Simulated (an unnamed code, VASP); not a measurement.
**Cross-check of Cu3AsSe4 between VASP and the unnamed code**

Wanted: the spread between two codes on one cell, functional and k mesh. The two relaxations start from unlike cells of this crystal (the structure described is the unnamed code's start), so only their ends are compared.

Main program and level: unnamed code; plane waves, with VASP 6.6.1 beside it; PBEsol.

## Step 1: The starting structure

The structure is tetragonal, space group I-42m (No. 121). Conventional cell: a = 5.559 Å, b = 5.559 Å, c = 11.050 Å, α = 90.00°, β = 90.00°, γ = 90.00°. Cu has 4 Se at 2.38 Å nearest. Nearest to Cu lie 4 Se at 2.40 Å. As has 4 Se at 2.45 Å nearest. Nearest to Se lie 3 Cu at 2.38 to 2.40 Å and 1 As at 2.45 Å. Farther neighbours and most contacts between anions are not listed.

## Step 2: unnamed code: relaxation of cell and atoms, PBEsol

The unnamed code runs on its default PAW (the set named soft_2) files.

The relaxed volume is the usual yardstick between codes: in a stiff, nearly cubic crystal its relative difference is about their pressure difference at one cell divided by the bulk modulus.

Contents of input.yaml:

```yaml
crystal:
  lattice:
    - [-2.77973966, 2.77973966, 5.5250846]
    - [2.77973966, -2.77973966, 5.5250846]
    - [2.77973966, 2.77973966, -5.5250846]
  atoms:
    - { symbol: Cu, position: [0.25, 0.75, 0.5] }
    - { symbol: Cu, position: [0.75, 0.25, 0.5] }
    - { symbol: Cu, position: [0.5, 0.5, 0.0] }
    - { symbol: As, position: [0.0, 0.0, 0.0] }
    - { symbol: Se, position: [0.87508804, 0.38260277, 0.0] }
    - { symbol: Se, position: [0.12491196, 0.12491196, 0.50751473] }
    - { symbol: Se, position: [0.38260277, 0.87508804, 0.0] }
    - { symbol: Se, position: [0.61739723, 0.61739723, 0.49248527] }
kpoints:
  mp_grid: { grid: [6, 6, 6] }
hamiltonian:
  xc: pbesol
scf:
  occupations: { method: gaussian, width: 0.1 }
output:
  forces: true
  stress: true
  eigenvalues: true
relax:
  adjacent_minimum: "off"
  f_tol: 0.005
  max_steps: 60
  cell: { stress_tol: 0.03 }
```

The run is started by

```
$ dft run input.yaml --threads 4 --pin off --max-ram 16384MiB --backend cpu --events-out ev --progress --plain --runs-dir out
```

Numbers of over 12 decimals in the logs are rounded to 6 here.

What it wrote:

```text
Engine: dft, x86_64-unknown-linux-gnu
Pseudopotentials: kind: paw
Pseudopotential: Cu, paw, valence charge 19, recommended cutoff 420 eV (normal), Cu.paw
Pseudopotential: As, paw, valence charge 15, recommended cutoff 420 eV (normal), As.paw
Pseudopotential: Se, paw, valence charge 16, recommended cutoff 420 eV (normal), Se.paw
Functional definition: PBEsol
  exchange = pbesol_x
  correlation = pbesol_c
Crystal: 8 atoms, lattice volume = 170.768 Å³
Basis set: ecut = 420 eV, 3387 PW (Γ), exchange–correlation on 96×96×96 points (8 copies of the dense FFT grid, shifted against one another)
Bands: 82, of which v1, the nominal top of the filled ones, is band 68 counted from 1 (67 counted from 0)
Symmetry: 8 space group operations
Space group: I-42m (ITA 121), of the structure as read, at distance tolerance 5.5e-5 Å
k-points: 30 of 216 (time reversal used)
Non-local potential: Cu, projectors of the file, l = 0: 3, l = 1: 2, l = 2: 3, l = 3: 1
Non-local potential: As, projectors of the file, l = 0: 2, l = 1: 2, l = 2: 3, l = 3: 1
Non-local potential: Se, projectors of the file, l = 0: 2, l = 1: 2, l = 2: 3, l = 3: 1
PAW form: soft (Blöchl's): semilocal exchange-correlation on the pseudo side does not see the compensation charge
PAW frozen core: Cu, regenerated for the run's functional, and the local potential with it (the file was generated under x = pbe(κ = 0.804, μ = 0.219515), c = pbe(β = 0.066725))
PAW frozen core: As, regenerated for the run's functional, and the local potential with it (the file was generated under x = pbe(κ = 0.804, μ = 0.219515), c = pbe(β = 0.066725))
PAW frozen core: Se, regenerated for the run's functional, and the local potential with it (the file was generated under x = pbe(κ = 0.804, μ = 0.219515), c = pbe(β = 0.066725))
PAW one-centre angular grid: Cu, 590 points (default); XC on 64 Gauss nodes
PAW one-centre angular grid: As, 590 points (default); XC on 64 Gauss nodes
PAW one-centre angular grid: Se, 590 points (default); XC on 64 Gauss nodes
Initial density: superposition of atomic densities (neutral atoms: chi_scale 0, normalization atom), corrected by the library's trained network
Initial wavefunctions: pseudopotential atomic-orbital guess
Functional: x = pbesol(κ = 0.804, μ = 0.123457), c = pbesol(β = 0.046)
SCF iter   1: F=—  HF=-46277.174127 eV  |F-HF|=—  |Δ(HF+E_count)|=         —  Δρ=1.16e-2  dr2=1.49e-1  ethr=1.77e-3  ⟨swp⟩=5.1  Hψ=8540  notcnv=0  defer=66
preconditioner: auto → LDOS  [metal: Δε(μ)=0.085 eV  Ē_g=9.262 eV  σ=0.100 eV  W_gap=0.41  n_scr=60 (ndim 8)  ℏωp=22.4 eV  f_vac=0.133  D(μ)=3.35/eV (n_scr^D=14)  β→1.0]
SCF iter   2: F=—  HF=-46277.189926 eV  |F-HF|=—  |Δ(HF+E_count)|=   1.58e-2  Δρ=1.24e-2  dr2=1.40e-1  ethr=1.09e-4  ⟨swp⟩=2.0  Hψ=5088  notcnv=0  defer=222
SCF iter   3: F=—  HF=-46277.152639 eV  |F-HF|=—  |Δ(HF+E_count)|=   3.73e-2  Δρ=4.29e-3  dr2=1.93e-2  ethr=1.03e-4  ⟨swp⟩=2.0  Hψ=4458  notcnv=0  defer=222
SCF iter   4: F=—  HF=-46277.148996 eV  |F-HF|=—  |Δ(HF+E_count)|=   3.64e-3  Δρ=1.24e-3  dr2=1.72e-3  ethr=1.42e-5  ⟨swp⟩=2.0  Hψ=2880  notcnv=0  defer=194
SCF iter   5: F=—  HF=-46277.148636 eV  |F-HF|=—  |Δ(HF+E_count)|=   3.60e-4  Δρ=2.60e-4  dr2=8.46e-5  ethr=1.27e-6  ⟨swp⟩=2.3  Hψ=3322  notcnv=0  defer=194
SCF iter   6: F=—  HF=-46277.148555 eV  |F-HF|=—  |Δ(HF+E_count)|=   8.15e-5  Δρ=3.10e-5  dr2=1.01e-6  ethr=6.22e-8  ⟨swp⟩=2.0  Hψ=3387  notcnv=0  defer=194
SCF iter   7: F=—  HF=-46277.148555 eV  |F-HF|=—  |Δ(HF+E_count)|=   1.79e-7  Δρ=2.74e-5  dr2=8.95e-7  ethr=7.35e-11  ⟨swp⟩=10.4  Hψ=13806  notcnv=0
SCF iter   8: F=—  HF=-46277.148555 eV  |F-HF|=—  |Δ(HF+E_count)|=   3.86e-8  Δρ=1.34e-5  dr2=2.37e-7  ethr=6.58e-10  ⟨swp⟩=1.5  Hψ=2282  notcnv=0
SCF iter   9: F=-46277.148555 eV  HF=-46277.148555 eV  |F-HF|=2.92e-8  |Δ(HF+E_count)|=   1.93e-8  Δρ=4.60e-6  dr2=2.80e-8  ethr=7.35e-11  ⟨swp⟩=4.1  Hψ=7806  notcnv=0
SCF 1 converged in 9 iterations: F = -46277.148555 eV  dr2 = 2.80e-8
  greatest PAW one-centre occupation: 1.000 electrons in one spin orbital (limit 2), on the Cu atom at site 2 (counted from 0), in its partial waves of l = 0
relax step   1: F+E_penalty+E_count = -46277.14855466 eV  Δ(F+E_penalty+E_count) = +0.000e0 eV  max|allowed force component| = 1.384e-1 eV/Å  Δτ_max = 0.0000 Å  P = -1.141 GPa  Ω = 170.768 Å³  (9 SCF iters, dr2 threshold 1.00e-7 eV, accepted)
[...]
relax step   4: F+E_penalty+E_count = -46277.17698279 eV  Δ(F+E_penalty+E_count) = +5.447e-6 eV  max|allowed force component| = 2.992e-4 eV/Å  Δτ_max = 0.0004 Å  P = -0.002 GPa  Ω = 167.934 Å³  energy of the carried Pulay correction = +6.555e-4 eV  (6 SCF iters, dr2 threshold 2.27e-9 eV, accepted)
[...]
relax step   5: F+E_penalty+E_count = -46277.17632969 eV  Δ(F+E_penalty+E_count) = +6.531e-4 eV  max|allowed force component| = 2.529e-4 eV/Å  Δτ_max = 0.0000 Å  P = -0.001 GPa  Ω = 167.934 Å³  stress off target by 2.11e-3 GPa  SCF on the basis re-selected at this cell (its energy is not comparable with the rows above)  (7 SCF iters)
basis re-selected at this cell: Δ(F+E_penalty+E_count) = +6.531e-4 eV, ΔP = +0.002 GPa vs the last step (what re-selecting the basis moved, of the pressure what is left beyond the Pulay correction that the steps carried, after the strain that the cell walked since its last selection, with what the two solves' SCF thresholds leave and, on support functions, any second-order correction that the steps lacked; it is no measure of the basis error at this ecutwfc). The dense FFT grid was sized anew with the basis: this SCF ran on 45×45×45 points, the steps before it on 48×48×48, so part of this shift can come from that change (see relax.cell in the input reference). [rest of the remark cut]
SCF converged after 7 iterations
Free energy (F): -46277.176330 eV
Harris-Foulkes:  -46277.176330 eV  (|F-HF|=1.46e-11)
Internal energy: -46277.159160 eV  (E = F + TS)
E sigma→0 (E₀):  -46277.167745 eV
Entropy (-TS):   -0.017169 eV (-2.146 meV/atom)
Fermi energy:    9.390133 eV
--- Per-component energies (eV) ---
  E_band       = -3231.765654
  E_kinetic    = 1475.647099
  E_local      = -27665.803487  (includes V_loc(G=0)·N_el)
  E_nonlocal   = -1846.451352
  E_hartree    = 12944.080944
  E_xc         = -756.007306
  E_vxc        = -813.827594  (∫ρ·V_xc dr)
  E_paw        = -14156.358648  (= ΣΔE_a)
  E_vpaw       = -269.490670  (= ΣTr[D̂ρ^β])
  E_aug_tail   = -0.001559  (compensation charges beyond the density's cutoff)
  E_ewald      = -16277.883689
  E_core_change = 5.618837  (= ΣΔE_core)
  E_smearing   = -0.017169  (= −TS)
  E_closure    = -0.000000  (closes the sum)
  Σ components = -46277.176330   (vs F -46277.176330, Δ=0.00e0)
--- Forces (eV/Å), atoms counted from 1 ---
  atom   1  Cu    -0.00000000     0.00000000     0.00000000
  atom   2  Cu    -0.00000000     0.00000000    -0.00000000
  atom   3  Cu    -0.00000000     0.00000000     0.00000000
  atom   4  As    -0.00000000     0.00000000     0.00000000
  atom   5  Se    -0.00008562     0.00008562    -0.00025286
  atom   6  Se    -0.00008562    -0.00008562     0.00025286
  atom   7  Se     0.00008562    -0.00008562    -0.00025286
  atom   8  Se     0.00008562     0.00008562     0.00025286
  max |Σ_I F_I| component: 3.99e-17 eV/Å
--- Stress (GPa, compression-positive) ---
       -0.001911       0.000000      -0.000000
        0.000000      -0.001911      -0.000000
       -0.000000      -0.000000       0.002108
  P = ⅓ Tr σ = -0.0006 GPa (-0.006 kbar)
--- Band table (eV; the first three rows and the last of 30) ---
  k-point 0: bands = [... 64 lower, 7.6862, 8.8748, 9.6882, 9.6882, 9.7123, 10.4188, 11.6797, 11.6797, ... 10 higher]
  k-point 1: bands = [... 64 lower, 8.0946, 8.2245, 9.0666, 9.5919, 9.6916, 11.1345, 11.6754, 11.7011, ... 10 higher]
  k-point 2: bands = [... 64 lower, 8.2273, 8.2686, 8.7545, 9.3304, 9.4839, 11.3542, 11.6020, 11.9693, ... 10 higher]
  k-point 29: bands = [... 64 lower, 8.1827, 8.1827, 8.4047, 8.4047, 9.7524, 10.4937, 10.8765, 10.8765, ... 10 higher]
--- Relaxed structure (4 steps of the walk, 4 accepted, 1 SCFs on fresh bases) ---
  F+E_penalty+E_count = -46277.17632969 eV   max|allowed force component| = 2.529e-4 eV/Å   (the final SCF, on the basis selected at the relaxed cell)
  cell:  # Å, volume = 167.9336 Å³
    - [-2.769109, 2.769109, 5.475170]
    - [2.769109, -2.769109, 5.475170]
    - [2.769109, 2.769109, -5.475170]
  atoms:
    - { symbol: Cu, position: [0.25, 0.750000, 0.5] }
    - { symbol: Cu, position: [0.750000, 0.25, 0.5] }
    - { symbol: Cu, position: [0.500000, 0.500000, 5.132868951173937e-19] }
    - { symbol: As, position: [0, 0, 1.5723378957841633e-19] }
    - { symbol: Se, position: [0.872553, 0.388221, 0.0] }
    - { symbol: Se, position: [0.127447, 0.127447, 0.515669] }
    - { symbol: Se, position: [0.388221, 0.872553, 0.0] }
    - { symbol: Se, position: [0.611779, 0.611779, 0.484331] }
```

Elapsed: 41 s, on 4 threads of Intel Xeon Platinum 8488C (Sapphire Rapids), shared host; peak memory 0.93 GiB.

In the SCF lines HF is the Harris–Foulkes energy and dr2 the Hartree energy of the density residual, in eV; the loop may stop once dr2 is under the threshold and the program's other checks hold. Hψ counts applications of the Hamiltonian.

[end of part 1 of 2]

[Lines on the potential files, build, host, timing and source positions are cut from VASP's logs without a mark.]

[Logs are printed without paths, hosts, clocks, repeated set-up lines and the standing remarks that a program may print on its own settings, such as how far it seeks lower states.]

[Hosts, paths, dates, database ids (printed as entryN), source tags and the programs' standing remarks are cut or masked in the printed files.]

[VASP runs that did not converge can be left out without a line of their own.]
